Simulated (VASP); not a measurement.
Here is a VASP 6.6.1 calculation.

The input run.py:

```python
from ase.calculators.vasp import Vasp
from ase.spacegroup import crystal

atoms = crystal(
    ['Tc', 'Ti'],
    basis=[[0.0, 0.0, 0.0], [0.5, 0.5, 0.5]],
    spacegroup=221,
    setting=1,
    cellpar=[3.35014594, 3.35014594, 3.35014594, 90.0, 90.0, 90.0],
    primitive_cell=True,
)
calc = Vasp(
    directory='calc',
    xc='vdw-df2',
    pp='PBE',
    setups='recommended',
    prec='Accurate',
    encut=600,
    ediff=1e-06,
    ismear=1,
    sigma=0.2,
    lreal=False,
    lasph=True,
    nelm=100,
    algo='Fast',
    isif=3,
    lwave=False,
    lcharg=False,
    ibrion=2,
    nsw=40,
    ediffg=-0.01,
    kpts=[9, 9, 9],
    gamma=True,
)
atoms.calc = calc

print('energy (eV):', atoms.get_potential_energy())
print('free energy (eV):', atoms.get_potential_energy(force_consistent=True))
print('forces (eV/A):')
print(atoms.get_forces())
print('stress (eV/A^3, Voigt):', atoms.get_stress())
print('Fermi level (eV):', calc.get_fermi_level())
print('cell (A, degrees):', atoms.cell.cellpar())
print('volume (A^3):', atoms.get_volume())
print('scaled positions:')
print(atoms.get_scaled_positions())
```

Potentials or basis: VASP PAW PBE potentials, release 64 (Tc_pv, Ti_sv).

Run with:

```bash
$ python run.py
```

Q: What does it give for the space group after relaxing (to 0.05 Å)?

A: Pm-3m (No. 221).

Q: Estimate the relaxed volume.

A: 15.83 Å³/atom.

Final structure:
```cif
data_structure
_symmetry_space_group_name_H-M 'P 1'
_symmetry_Int_Tables_number 1
_cell_length_a 3.1635
_cell_length_b 3.1635
_cell_length_c 3.1635
_cell_angle_alpha 90.000
_cell_angle_beta 90.000
_cell_angle_gamma 90.000
_cell_volume 31.66
loop_
_atom_site_label
_atom_site_type_symbol
_atom_site_fract_x
_atom_site_fract_y
_atom_site_fract_z
_atom_site_occupancy
Tc1 Tc 0.00000 0.00000 0.00000 1
Ti1 Ti 0.50000 0.50000 0.50000 1
```

Caveat: the PAW data sets were made with another functional, which shifts forces and pressure a little.

The vdW-DF2 cell relaxation behind this (2 atoms in its input) took 7.9 min of wall time on one MPI rank of Intel Xeon 6975P-C (Granite Rapids). The host was shared with other jobs, which can slow a run.
